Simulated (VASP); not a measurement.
# TiW (Cmmm) in VASP: single point with r2SCAN

Aim: the single point of TiW with r2SCAN.

Everything below comes from runs of VASP 6.6.1. Logs are shortened: lines on timing, memory, paths and dates and some standing lists are left out, and cuts for length are marked.

## Step 1: The cell of the first run

Symmetry: Cmmm, No. 65, orthorhombic system. Conventional cell: a = 3.175 Å, b = 4.514 Å, c = 4.470 Å, α = 90.00°, β = 90.00°, γ = 90.00°. Within 3.6 Å of Ti (site symmetry mmm) lie 8 W at 2.74 to 3.18 Å and 6 Ti at 2.76 to 3.17 Å. W (site symmetry mmm) has 8 Ti at 2.74 to 3.18 Å and 6 W at 2.76 to 3.17 Å within 3.6 Å.

## Step 2: Single point, r2SCAN

The input, POSCAR:

```
TiW
1.0
    1.5874605782     -2.2569371747      0.0000000000
    1.5874605782      2.2569371747      0.0000000000
    0.0000000000      0.0000000000      4.4698793969
Ti W
1 1
Direct
    0.0000000000      0.0000000000      0.0000000000
    0.5000000000      0.5000000000      0.5000000000
```

The input, INCAR.step1:

```
PREC = Accurate
ENCUT = 520
ISMEAR = -1
SIGMA = 0.1
LREAL = F
LASPH = T
NELM = 100
NBANDS = 20
GGA = PE
ALGO = Normal
EDIFF = 1E-4
LWAVE = T
LCHARG = F
```

The input, INCAR.step2:

```
PREC = Accurate
ENCUT = 520
EDIFF = 1E-6
ISMEAR = -1
SIGMA = 0.1
LREAL = F
LASPH = T
NELM = 100
ALGO = Normal
ISIF = 2
LWAVE = F
LCHARG = T
METAGGA = R2SCAN
LMIXTAU = T
LELF = T
LVHAR = T
NBANDS = 20
ISTART = 1
```

The input, KPOINTS:

```
Automatic mesh
0
Gamma
  16 16 10
```

Potentials or basis: VASP PAW PBE potentials, release 64 (Ti_sv, W_sv).

On the command line:

```console
$ cat potpaw_PBE.64/Ti_sv/POTCAR potpaw_PBE.64/W_sv/POTCAR > POTCAR
$ cp INCAR.step1 INCAR
$ mpirun -np 1 vasp_std > vasp.out
$ cp INCAR.step2 INCAR
$ mpirun -np 1 vasp_std > vasp.out
```

OUTCAR:

```text
PREC = Accurate
   ENCUT = 520
   EDIFF = 1E-6
   ISMEAR = -1
   LREAL = F
   LASPH = T
   NELM = 100
   ISIF = 2
   METAGGA = R2SCAN
   ISTART = 1

 ion  position               nearest neighbor table
   1  0.000  0.000  0.000-   2 2.74   2 2.74   2 2.74   2 2.74   2 3.18   2 3.18   2 3.18   2 3.18

   2  0.500  0.500  0.500-   1 2.74   1 2.74   1 2.74   1 2.74   1 3.18   1 3.18   1 3.18   1 3.18

  LATTYP: Found a base centered orthorhombic cell.
 ALAT       =     3.1749211564
 B/A-ratio  =     1.4217280137
 C/A-ratio  =     1.4078709917

  Lattice vectors:

 A1 = (   1.5874605782,  -2.2569371747,   0.0000000000)
 A2 = (   1.5874605782,   2.2569371747,   0.0000000000)
 A3 = (   0.0000000000,   0.0000000000,   4.4698793969)

Analysis of symmetry for initial positions (statically):
=====================================================================
 Subroutine PRICEL returns:
 Original cell was already a primitive cell.

 Routine SETGRP: Setting up the symmetry group for a
 base centered orthorhombic supercell.

 Subroutine GETGRP returns: Found  8 space group operations
 (whereof  8 operations were pure point group operations)
 out of a pool of  8 trial point group operations.

The static configuration has the point symmetry D_2h.

Analysis of symmetry for dynamics (positions and initial velocities):
=====================================================================
 Subroutine PRICEL returns:
 Original cell was already a primitive cell.

 Routine SETGRP: Setting up the symmetry group for a
 base centered orthorhombic supercell.

 Subroutine GETGRP returns: Found  8 space group operations
 (whereof  8 operations were pure point group operations)
 out of a pool of  8 trial point group operations.

The dynamic configuration has the point symmetry D_2h.

 Subroutine INISYM returns: Found  8 space group operations
 (whereof  8 operations are pure point group operations),
 and found     1 'primitive' translations

----------------------------------------------------------------------------------------

                                     Primitive cell
[... 74 lines left out ...]
   number of dos      NEDOS =    301   number of ions     NIONS =      2
   total plane-waves  NPLWV =  20736
   dimension x,y,z NGX =    24 NGY =   24 NGZ =   36
   dimension x,y,z NGXF=    48 NGYF=   48 NGZF=   72
   ions per type =               1   1
   NGX,Y,Z   is equivalent  to a cutoff of  14.46, 14.46, 13.39 a.u.
   NGXF,Y,Z  is equivalent  to a cutoff of  28.92, 28.92, 26.78 a.u.
 SYSTEM =  unknown system
   PREC   = accura    normal or accurate (medium, high low for compatibility)
   ISTART =      1    job   : 0-new  1-cont  2-samecut
   ICHARG =      0    charge: 1-file 2-atom 10-const
   ISPIN  =      1    spin polarized calculation?
   LNONCOLLINEAR =      F non collinear calculations
   LSORBIT =      F    spin-orbit coupling
   LASPH  =      T    aspherical Exc in radial PAW
   ENCUT  =  520.0 eV  38.22 Ry    6.18 a.u.   5.13  5.13  8.31*2*pi/ulx,y,z
   NELM   =    100;   NELMIN=  2; NELMDL=  0     # of ELM steps
   EDIFF  = 0.1E-05   stopping-criterion for ELM
   LREAL  =      F    real-space projection
[... 7 lines left out ...]
   TEBEG  =    0.0;   TEEND  =   0.0 temperature during run
   PSTRESS=    0.0 pullay stress
   NELECT =      26.0000    total number of electrons
   NUPDOWN=      -1.0000    fix difference up-down
   EMIN   =  10.00;   EMAX   =-10.00  energy-range for DOS
   EFERMI =   0.00;   METHOD = LEGACY
   ISMEAR =    -1;   SIGMA  =   0.10  broadening in eV -4-tet -1-fermi 0-gaus
   EFERMI_NEDOS =   21; number of points for ismear=-14 and -15
   IALGO  =     38    algorithm
   IMIX   =      4    mixing-type and parameters
     AMIX     =   0.40;   BMIX     =  1.00
     AMIX_MAG =   1.60;   BMIX_MAG =  1.00
  volume/ion in A,a.u.               =      16.01       108.07
  Fermi-wavevector in a.u.,A,eV,Ry     =   1.527155  2.885905 31.731553  2.332203
  Thomas-Fermi vector in A             =   2.635090
   LORBIT       =      0    0 simple, 1 ext, 2 COOP (PROOUT), +10 PAW based schemes
   METAGGA = R2SCAN    functional components
   LHFCALC =     F    Hartree Fock is set to
   AEXX    =    0.0000 exact exchange contribution
   IVDW    =     0    specifies the selected vdW correction
   LEPSILON=     F    determine dielectric tensor
   LRPA    =     F    only Hartree local field effects (RPA)
 non-spin polarized calculation
  energy-cutoff  :      520.00
  volume of cell :       32.03
 maximum number of plane-waves:       878
 NGX is ok and might be reduce to    24
   NGX = 11   NGY = 11   NGZ = 17

 number of electron      25.9999999 magnetization

 Free energy of the ion-electron system (eV)
  ---------------------------------------------------
  ext. energy  EPLUGINS =         0.00000000
  ---------------------------------------------------
  free energy    TOTEN  =       -64.33638985 eV

  energy without entropy =      -64.25369781  energy(sigma->0) =      -64.29504383

 E-fermi :   9.6498     XC(G=0): -13.8743

 val. band max:        9.6488810638   @ k =   0.4375   0.3750   0.4000
 cond. band min:       9.6499694754   @ k =   0.5000   0.4375   0.5000
 fundamental gap:      0.0010884115
 Fermi energy:         9.6498248524

 k-point     1 :       0.0000    0.0000    0.0000
  band No.  band energies     occupation
      1     -65.5730      2.00000
      2     -49.0161      2.00000
      3     -29.2472      2.00000
      4     -28.7648      2.00000
      5     -28.5578      2.00000
      6     -24.1212      2.00000
[... 541 lines left out ...]
     19      14.1260      0.00000
     20      15.4257      0.00000

 [... further k-points ...]

------------------------ aborting loop because EDIFF is reached ----------------------------------------

  FORCE on cell =-STRESS in cart. coord.  units (eV):
  Direction    XX          YY          ZZ          XY          YZ          ZX
  --------------------------------------------------------------------------------------
  -------------------------------------------------------------------------------------
  Total        0.1741417      0.1588779      0.1584253     -0.0000000      0.0000000      0.0000000
  in kB        8.7109427      7.9474163      7.9247757     -0.0000000      0.0000000      0.0000000
  external PRESSURE =       8.1943782 kB  Pullay stress =       0.0000000 kB

 VOLUME and BASIS-vectors are now :
 -----------------------------------------------------------------------------
  energy-cutoff  :      520.00
  volume of cell :       32.03
      direct lattice vectors                 reciprocal lattice vectors
     1.587460578 -2.256937175  0.000000000     0.314968451 -0.221539175  0.000000000
     1.587460578  2.256937175  0.000000000     0.314968451  0.221539175  0.000000000
     0.000000000  0.000000000  4.469879397     0.000000000  0.000000000  0.223719683

 POSITION                                       TOTAL-FORCE (eV/Angst)
 -----------------------------------------------------------------------------------
      0.00000      0.00000      0.00000         0.000000      0.000000      0.000000
      1.58746      0.00000      2.23494         0.000000      0.000000      0.000000
 -----------------------------------------------------------------------------------
    total drift:                                0.000000      0.000000     -0.000000

  FREE ENERGIE OF THE ION-ELECTRON SYSTEM (eV)
  ---------------------------------------------------
  free  energy   TOTEN  =       -64.3363898488 eV

  energy  without entropy=      -64.2536978114  energy(sigma->0) =      -64.29504383
```

OSZICAR.step1:

```text
N       E                     dE             d eps       ncg     rms          rms(c)
DAV:   1     0.276876610066E+03    0.27688E+03   -0.14774E+04 17592   0.158E+03
DAV:   2    -0.753777891893E+01   -0.28441E+03   -0.27799E+03 18220   0.461E+02
DAV:   3    -0.220593465958E+02   -0.14522E+02   -0.14097E+02 24028   0.101E+02
DAV:   4    -0.225310235713E+02   -0.47168E+00   -0.47008E+00 20280   0.148E+01
DAV:   5    -0.225447532169E+02   -0.13730E-01   -0.13727E-01 23368   0.220E+00    0.210E+01
DAV:   6    -0.215993231669E+02    0.94543E+00   -0.99836E+00 18928   0.247E+01    0.100E+01
DAV:   7    -0.213147572040E+02    0.28457E+00   -0.10452E+01 20544   0.191E+01    0.555E+00
DAV:   8    -0.208520503162E+02    0.46271E+00   -0.19196E+00 19188   0.890E+00    0.108E+00
DAV:   9    -0.208585432637E+02   -0.64929E-02   -0.82485E-02 23624   0.173E+00    0.790E-01
DAV:  10    -0.208589351899E+02   -0.39193E-03   -0.17873E-02 19744   0.122E+00    0.118E-01
DAV:  11    -0.208586930549E+02    0.24214E-03   -0.12593E-03 18672   0.387E-01    0.835E-02
DAV:  12    -0.208586889855E+02    0.40694E-05   -0.11010E-04 11320   0.804E-02
   1 F= -.20858689E+02 E0= -.20814817E+02  d E =-.877448E-01
```

It took 37 min on 1 thread of Oxide Virtual Turin-like, shared host; peak memory 0.36 GiB.

Results:

```yaml
Free_energy: -64.3364 eV
Pressure: 0.8 GPa
Band_gap_on_the_k_mesh: zero (bands 13 and 14 overlap by 2.22 eV)
```

Levels at points of the mesh, in eV from the Fermi level:
```
           k point  band 11  band 12  band 13  band 14  band 15  band 16
(0.00, 0.00, 0.00)    -2.06     0.40     0.54     0.85     1.37     3.11
(0.50, 0.00, 0.00)    -1.94    -1.54    -0.70    -0.04     2.86     2.90
(0.50, 0.50, 0.00)    -3.44    -1.65     1.20     3.28     3.88     4.60
(0.00, 0.00, 0.50)    -1.73    -0.97     0.31     0.52     2.51     2.59
(0.50, 0.00, 0.50)    -2.05    -0.94     1.22     1.35     3.14     3.29
(0.50, 0.50, 0.50)    -1.89    -1.28     0.25     1.21     1.32     2.07
```

Caveat: the PAW data sets were made with another functional, which shifts forces and pressure a little; spin-orbit coupling is left out, which moves the levels of the heavy elements.
